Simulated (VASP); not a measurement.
# W3N4 (Pm-3m) in VASP: single point with PBE

Aim: the single point of W3N4 with PBE.

Everything below comes from runs of VASP 6.6.1. Logs are shortened: lines on timing, memory, paths and dates and some standing lists are left out, and cuts for length are marked.

## Step 1: The cell of the first run

Symmetry: Pm-3m, No. 221, cubic system. The conventional cell has a = 4.204 Å, b = 4.204 Å, c = 4.204 Å, α = 90.00°, β = 90.00°, γ = 90.00°. W (site symmetry 4/mmm) has 6 N at 2.10 Å within 2.8 Å. Within 2.8 Å of N (site symmetry m-3m) lie 6 W at 2.10 Å. N (site symmetry 4/mmm) has 4 W at 2.10 Å within 2.8 Å.

## Step 2: Single point, PBE

INCAR reads:

```
SYSTEM = W3N4
PREC = Accurate
ENCUT = 1330
EDIFF = 1E-6
ISMEAR = 0
SIGMA = 0.1
LREAL = .FALSE.
LASPH = .TRUE.
NELM = 120
ALGO = Normal
ISIF = 2
LWAVE = .FALSE.
LCHARG = .FALSE.
GGA = PE
NBANDS = 40
GGA_COMPAT = .FALSE.
```

KPOINTS reads:

```
Automatic mesh
0
G
  8 8 8
  0 0 0
```

POSCAR reads:

```
W3N4
1.0
    4.2039653945      0.0000000000      0.0000000000
    0.0000000000      4.2039653945      0.0000000000
    0.0000000000      0.0000000000      4.2039653945
W N
3 4
Direct
    0.5000000000      0.5000000000      0.0000000000
    0.0000000000      0.5000000000      0.5000000000
    0.5000000000      0.0000000000      0.5000000000
    0.5000000000      0.5000000000      0.5000000000
    0.5000000000      0.0000000000      0.0000000000
    0.0000000000      0.5000000000      0.0000000000
    0.0000000000      0.0000000000      0.5000000000
```

Potentials or basis: VASP PAW PBE potentials, release 64 (W_sv, N_h).

Run with:

```sh
cat potpaw_PBE.64/W_sv/POTCAR potpaw_PBE.64/N_h/POTCAR > POTCAR
mpirun -np 1 vasp_std > vasp.out
```

OUTCAR:

```text
SYSTEM = W3N4
   PREC = Accurate
   ENCUT = 1330
   EDIFF = 1E-6
   ISMEAR = 0
   LREAL = .FALSE.
   LASPH = .TRUE.
   NELM = 120
   ISIF = 2
   GGA = PE

 ion  position               nearest neighbor table
   1  0.500  0.500  0.000-   4 2.10   5 2.10   6 2.10   4 2.10   5 2.10   6 2.10   3 2.97   3 2.97
                             3 2.97   2 2.97   3 2.97   2 2.97   2 2.97   2 2.97
   2  0.000  0.500  0.500-   4 2.10   6 2.10   7 2.10   6 2.10   7 2.10   4 2.10   3 2.97   3 2.97
                             1 2.97   1 2.97   3 2.97   1 2.97   1 2.97   3 2.97
   3  0.500  0.000  0.500-   4 2.10   5 2.10   7 2.10   5 2.10   4 2.10   7 2.10   2 2.97   1 2.97
                             2 2.97   1 2.97   1 2.97   2 2.97   1 2.97   2 2.97
   4  0.500  0.500  0.500-   1 2.10   2 2.10   3 2.10   1 2.10   3 2.10   2 2.10
   5  0.500  0.000  0.000-   1 2.10   3 2.10   3 2.10   1 2.10
   6  0.000  0.500  0.000-   1 2.10   2 2.10   2 2.10   1 2.10
   7  0.000  0.000  0.500-   2 2.10   3 2.10   2 2.10   3 2.10

  LATTYP: Found a simple cubic cell.
 ALAT       =     4.2039653945

  Lattice vectors:

 A1 = (   4.2039653945,   0.0000000000,   0.0000000000)
 A2 = (   0.0000000000,   4.2039653945,   0.0000000000)
 A3 = (   0.0000000000,   0.0000000000,   4.2039653945)

Analysis of symmetry for initial positions (statically):
=====================================================================
 Subroutine PRICEL returns:
 Original cell was already a primitive cell.

 Routine SETGRP: Setting up the symmetry group for a
 simple cubic supercell.

 Subroutine GETGRP returns: Found 48 space group operations
 (whereof 48 operations were pure point group operations)
 out of a pool of 48 trial point group operations.

The static configuration has the point symmetry O_h .

Analysis of symmetry for dynamics (positions and initial velocities):
=====================================================================
 Subroutine PRICEL returns:
 Original cell was already a primitive cell.

 Routine SETGRP: Setting up the symmetry group for a
 simple cubic supercell.

 Subroutine GETGRP returns: Found 48 space group operations
 (whereof 48 operations were pure point group operations)
 out of a pool of 48 trial point group operations.

The dynamic configuration has the point symmetry O_h .

 Subroutine INISYM returns: Found 48 space group operations
 (whereof 48 operations are pure point group operations),
 and found     1 'primitive' translations

----------------------------------------------------------------------------------------

                                     Primitive cell

  volume of cell :      74.2980

  direct lattice vectors                    reciprocal lattice vectors
     4.203965394  0.000000000  0.000000000     0.237870655  0.000000000  0.000000000
     0.000000000  4.203965394  0.000000000     0.000000000  0.237870655  0.000000000
     0.000000000  0.000000000  4.203965394     0.000000000  0.000000000  0.237870655

  length of vectors
     4.203965394  4.203965394  4.203965394     0.237870655  0.237870655  0.237870655

  position of ions in fractional coordinates (direct lattice)
     0.500000000  0.500000000  0.000000000
     0.000000000  0.500000000  0.500000000
     0.500000000  0.000000000  0.500000000
     0.500000000  0.500000000  0.500000000
     0.500000000  0.000000000  0.000000000
     0.000000000  0.500000000  0.000000000
     0.000000000  0.000000000  0.500000000

  ion indices of the primitive-cell ions
   primitive index   ion index
                 1           1
                 2           2
                 3           3
                 4           4
                 5           5
                 6           6
                 7           7

----------------------------------------------------------------------------------------

 KPOINTS: Automatic mesh

Automatic generation of k-mesh.
 Grid dimensions read from file:
 generate k-points for:    8    8    8

 Generating k-lattice:

  Cartesian coordinates                     Fractional coordinates (reciprocal lattice)
     0.029733832  0.000000000  0.000000000     0.125000000  0.000000000  0.000000000
     0.000000000  0.029733832  0.000000000     0.000000000  0.125000000  0.000000000
     0.000000000  0.000000000  0.029733832     0.000000000  0.000000000  0.125000000

  Length of vectors
     0.029733832  0.029733832  0.029733832

  Shift w.r.t. Gamma in fractional coordinates (k-lattice)
     0.000000000  0.000000000  0.000000000

 Subroutine IBZKPT returns following result:
 ===========================================

 Found     35 irreducible k-points:

 Following reciprocal coordinates:
            Coordinates               Weight
  0.000000  0.000000  0.000000      1.000000
  0.125000  0.000000  0.000000      6.000000
  0.250000  0.000000  0.000000      6.000000
  0.375000  0.000000  0.000000      6.000000
  0.500000  0.000000  0.000000      3.000000
  0.125000  0.125000  0.000000     12.000000
[... 16 lines left out ...]
  0.375000  0.375000  0.125000     24.000000
  0.500000  0.375000  0.125000     24.000000
 [... further k-points ...]
   k-points           NKPTS =     35   k-points in BZ     NKDIM =     35   number of bands    NBANDS=     40
   number of dos      NEDOS =    301   number of ions     NIONS =      7
   total plane-waves  NPLWV = 125000
   dimension x,y,z NGX =    50 NGY =   50 NGZ =   50
   dimension x,y,z NGXF=   100 NGYF=  100 NGZF=  100
   ions per type =               3   4
   NGX,Y,Z   is equivalent  to a cutoff of  19.77, 19.77, 19.77 a.u.
   NGXF,Y,Z  is equivalent  to a cutoff of  39.55, 39.55, 39.55 a.u.
 SYSTEM =  W3N4
   PREC   = accura    normal or accurate (medium, high low for compatibility)
   ISTART =      0    job   : 0-new  1-cont  2-samecut
   ICHARG =      2    charge: 1-file 2-atom 10-const
   ISPIN  =      1    spin polarized calculation?
   LNONCOLLINEAR =      F non collinear calculations
   LSORBIT =      F    spin-orbit coupling
   LASPH  =      T    aspherical Exc in radial PAW
   ENCUT  = 1330.0 eV  97.75 Ry    9.89 a.u.  12.50 12.50 12.50*2*pi/ulx,y,z
   NELM   =    120;   NELMIN=  2; NELMDL= -5     # of ELM steps
   EDIFF  = 0.1E-05   stopping-criterion for ELM
   LREAL  =      F    real-space projection
   EDIFFG = 0.1E-04   stopping-criterion for IOM
   NSW    =      0    number of steps for IOM
   IBRION =     -1    ionic relax: 0-MD 1-quasi-New 2-CG
   NFREE  =      0    steps in history (QN), initial steepest desc. (CG)
   ISIF   =      2    stress and relaxation
   ISYM   =      2    0-nonsym 1-usesym 2-fastsym
   POTIM  = 0.5000    time-step for ionic-motion
   TEBEG  =    0.0;   TEEND  =   0.0 temperature during run
   PSTRESS=    0.0 pullay stress
   NELECT =      62.0000    total number of electrons
   NUPDOWN=      -1.0000    fix difference up-down
   EMIN   =  10.00;   EMAX   =-10.00  energy-range for DOS
   EFERMI =   0.00;   METHOD = LEGACY
   ISMEAR =     0;   SIGMA  =   0.10  broadening in eV -4-tet -1-fermi 0-gaus
   EFERMI_NEDOS =   21; number of points for ismear=-14 and -15
   IALGO  =     38    algorithm
   IMIX   =      4    mixing-type and parameters
     AMIX     =   0.40;   BMIX     =  1.00
     AMIX_MAG =   1.60;   BMIX_MAG =  1.00
  volume/ion in A,a.u.               =      10.61        71.63
  Fermi-wavevector in a.u.,A,eV,Ry     =   1.541273  2.912584 32.320949  2.375523
  Thomas-Fermi vector in A             =   2.647242
   LORBIT       =      0    0 simple, 1 ext, 2 COOP (PROOUT), +10 PAW based schemes
   GGA     = PE    functional components
   LHFCALC =     F    Hartree Fock is set to
   AEXX    =    0.0000 exact exchange contribution
   IVDW    =     0    specifies the selected vdW correction
   LEPSILON=     F    determine dielectric tensor
   LRPA    =     F    only Hartree local field effects (RPA)
 non-spin polarized calculation
 Gauss-broadening in eV      SIGMA  =   0.10
  energy-cutoff  :     1330.00
  volume of cell :       74.30
 maximum number of plane-waves:      8233
   NGX = 25   NGY = 25   NGZ = 25

 number of electron      62.0000001 magnetization

 Free energy of the ion-electron system (eV)
  ---------------------------------------------------
  ext. energy  EPLUGINS =         0.00000000
  ---------------------------------------------------
  free energy    TOTEN  =       -72.57973893 eV

  energy without entropy =      -72.55134771  energy(sigma->0) =      -72.56554332

 E-fermi :  11.1034     XC(G=0): -13.0627

 val. band max:       11.0895727997   @ k =   0.5000   0.3750   0.0000
 cond. band min:      11.1118155084   @ k =   0.3750   0.3750   0.1250
 fundamental gap:      0.0222427087
 Fermi energy:        11.1034018611

 k-point     1 :       0.0000    0.0000    0.0000
  band No.  band energies     occupation
      1     -64.7102      2.00000
      2     -64.6435      2.00000
      3     -64.6435      2.00000
      4     -29.3157      2.00000
      5     -29.3157      2.00000
      6     -29.3157      2.00000
[... 32 lines left out ...]
     39      13.7308      0.00000
     40      13.7308      0.00000

 k-point     2 :       0.1250    0.0000    0.0000
  band No.  band energies     occupation
      1     -64.7079      2.00000
      2     -64.6457      2.00000
      3     -64.6435      2.00000
      4     -29.3052      2.00000
      5     -29.3052      2.00000
      6     -29.2997      2.00000
[... 32 lines left out ...]
     39      13.6247      0.00000
     40      13.7320      0.00000

 k-point     3 :       0.2500    0.0000    0.0000
  band No.  band energies     occupation
      1     -64.7017      2.00000
      2     -64.6520      2.00000
      3     -64.6435      2.00000
      4     -29.2779      2.00000
      5     -29.2779      2.00000
      6     -29.2543      2.00000
[... 853 lines left out ...]
  band No.  band energies     occupation
      1     -64.6785      2.00000
      2     -64.6624      2.00000
      3     -64.6560      2.00000
      4     -29.4659      2.00000
      5     -29.1130      2.00000
      6     -29.0899      2.00000
[... 32 lines left out ...]
     39      15.1930      0.00000
     40      15.4753      0.00000

 k-point    24 :       0.5000    0.3750    0.1250
  band No.  band energies     occupation
      1     -64.6735      2.00000
      2     -64.6656      2.00000
      3     -64.6578      2.00000
      4     -29.4802      2.00000
      5     -29.1223      2.00000
      6     -29.0849      2.00000
[... 32 lines left out ...]
     39      15.2398      0.00000
     40      15.3789      0.00000

 [... further k-points ...]

------------------------ aborting loop because EDIFF is reached ----------------------------------------

  FORCE on cell =-STRESS in cart. coord.  units (eV):
  Direction    XX          YY          ZZ          XY          YZ          ZX
  --------------------------------------------------------------------------------------
  -------------------------------------------------------------------------------------
  Total        2.0422582      2.0422582      2.0422582      0.0000000     -0.0000000      0.0000000
  in kB       44.0396476     44.0396476     44.0396476      0.0000000     -0.0000000      0.0000000
  external PRESSURE =      44.0396476 kB  Pullay stress =       0.0000000 kB

 VOLUME and BASIS-vectors are now :
 -----------------------------------------------------------------------------
  energy-cutoff  :     1330.00
  volume of cell :       74.30
      direct lattice vectors                 reciprocal lattice vectors
     4.203965394  0.000000000  0.000000000     0.237870655  0.000000000  0.000000000
     0.000000000  4.203965394  0.000000000     0.000000000  0.237870655  0.000000000
     0.000000000  0.000000000  4.203965394     0.000000000  0.000000000  0.237870655

 POSITION                                       TOTAL-FORCE (eV/Angst)
 -----------------------------------------------------------------------------------
      2.10198      2.10198      0.00000         0.000000      0.000000      0.000000
      0.00000      2.10198      2.10198         0.000000      0.000000      0.000000
      2.10198      0.00000      2.10198         0.000000      0.000000      0.000000
      2.10198      2.10198      2.10198         0.000000      0.000000      0.000000
      2.10198      0.00000      0.00000         0.000000      0.000000      0.000000
      0.00000      2.10198      0.00000         0.000000      0.000000      0.000000
      0.00000      0.00000      2.10198         0.000000      0.000000      0.000000
 -----------------------------------------------------------------------------------
    total drift:                                0.000000      0.000000      0.000000

  FREE ENERGIE OF THE ION-ELECTRON SYSTEM (eV)
  ---------------------------------------------------
  free  energy   TOTEN  =       -72.5797389322 eV

  energy  without entropy=      -72.5513477132  energy(sigma->0) =      -72.56554332
```

Wall time 3.9 min (1 thread of Intel Xeon 6975P-C (Granite Rapids), shared host); peak memory 0.52 GiB.

Results:

- Free energy: -72.5797 eV
- Pressure: 4.4 GPa
- Band gap on the k mesh: zero (bands 31 and 32 overlap by 2.30 eV)

Levels at points of the mesh, in eV from the Fermi level:
| k point | band 29 | band 30 | band 31 | band 32 | band 33 | band 34 |
| --- | --- | --- | --- | --- | --- | --- |
| (0.00, 0.00, 0.00) | -2.09 | -2.09 | -2.09 | -0.83 | -0.83 | -0.83 |
| (0.50, 0.00, 0.00) | -3.30 | -1.63 | -0.03 | -0.03 | -0.03 | 0.19 |
| (0.50, 0.50, 0.00) | -0.55 | 0.31 | 0.34 | 0.50 | 0.50 | 1.21 |
| (0.50, 0.50, 0.50) | 1.08 | 1.08 | 1.08 | 1.61 | 1.61 | 1.61 |

Caveat: the cell stands under pressure; spin-orbit coupling is left out, which moves the levels of the heavy elements.

The gap in the log of VASP goes by the Fermi energy; the results here count the filled bands.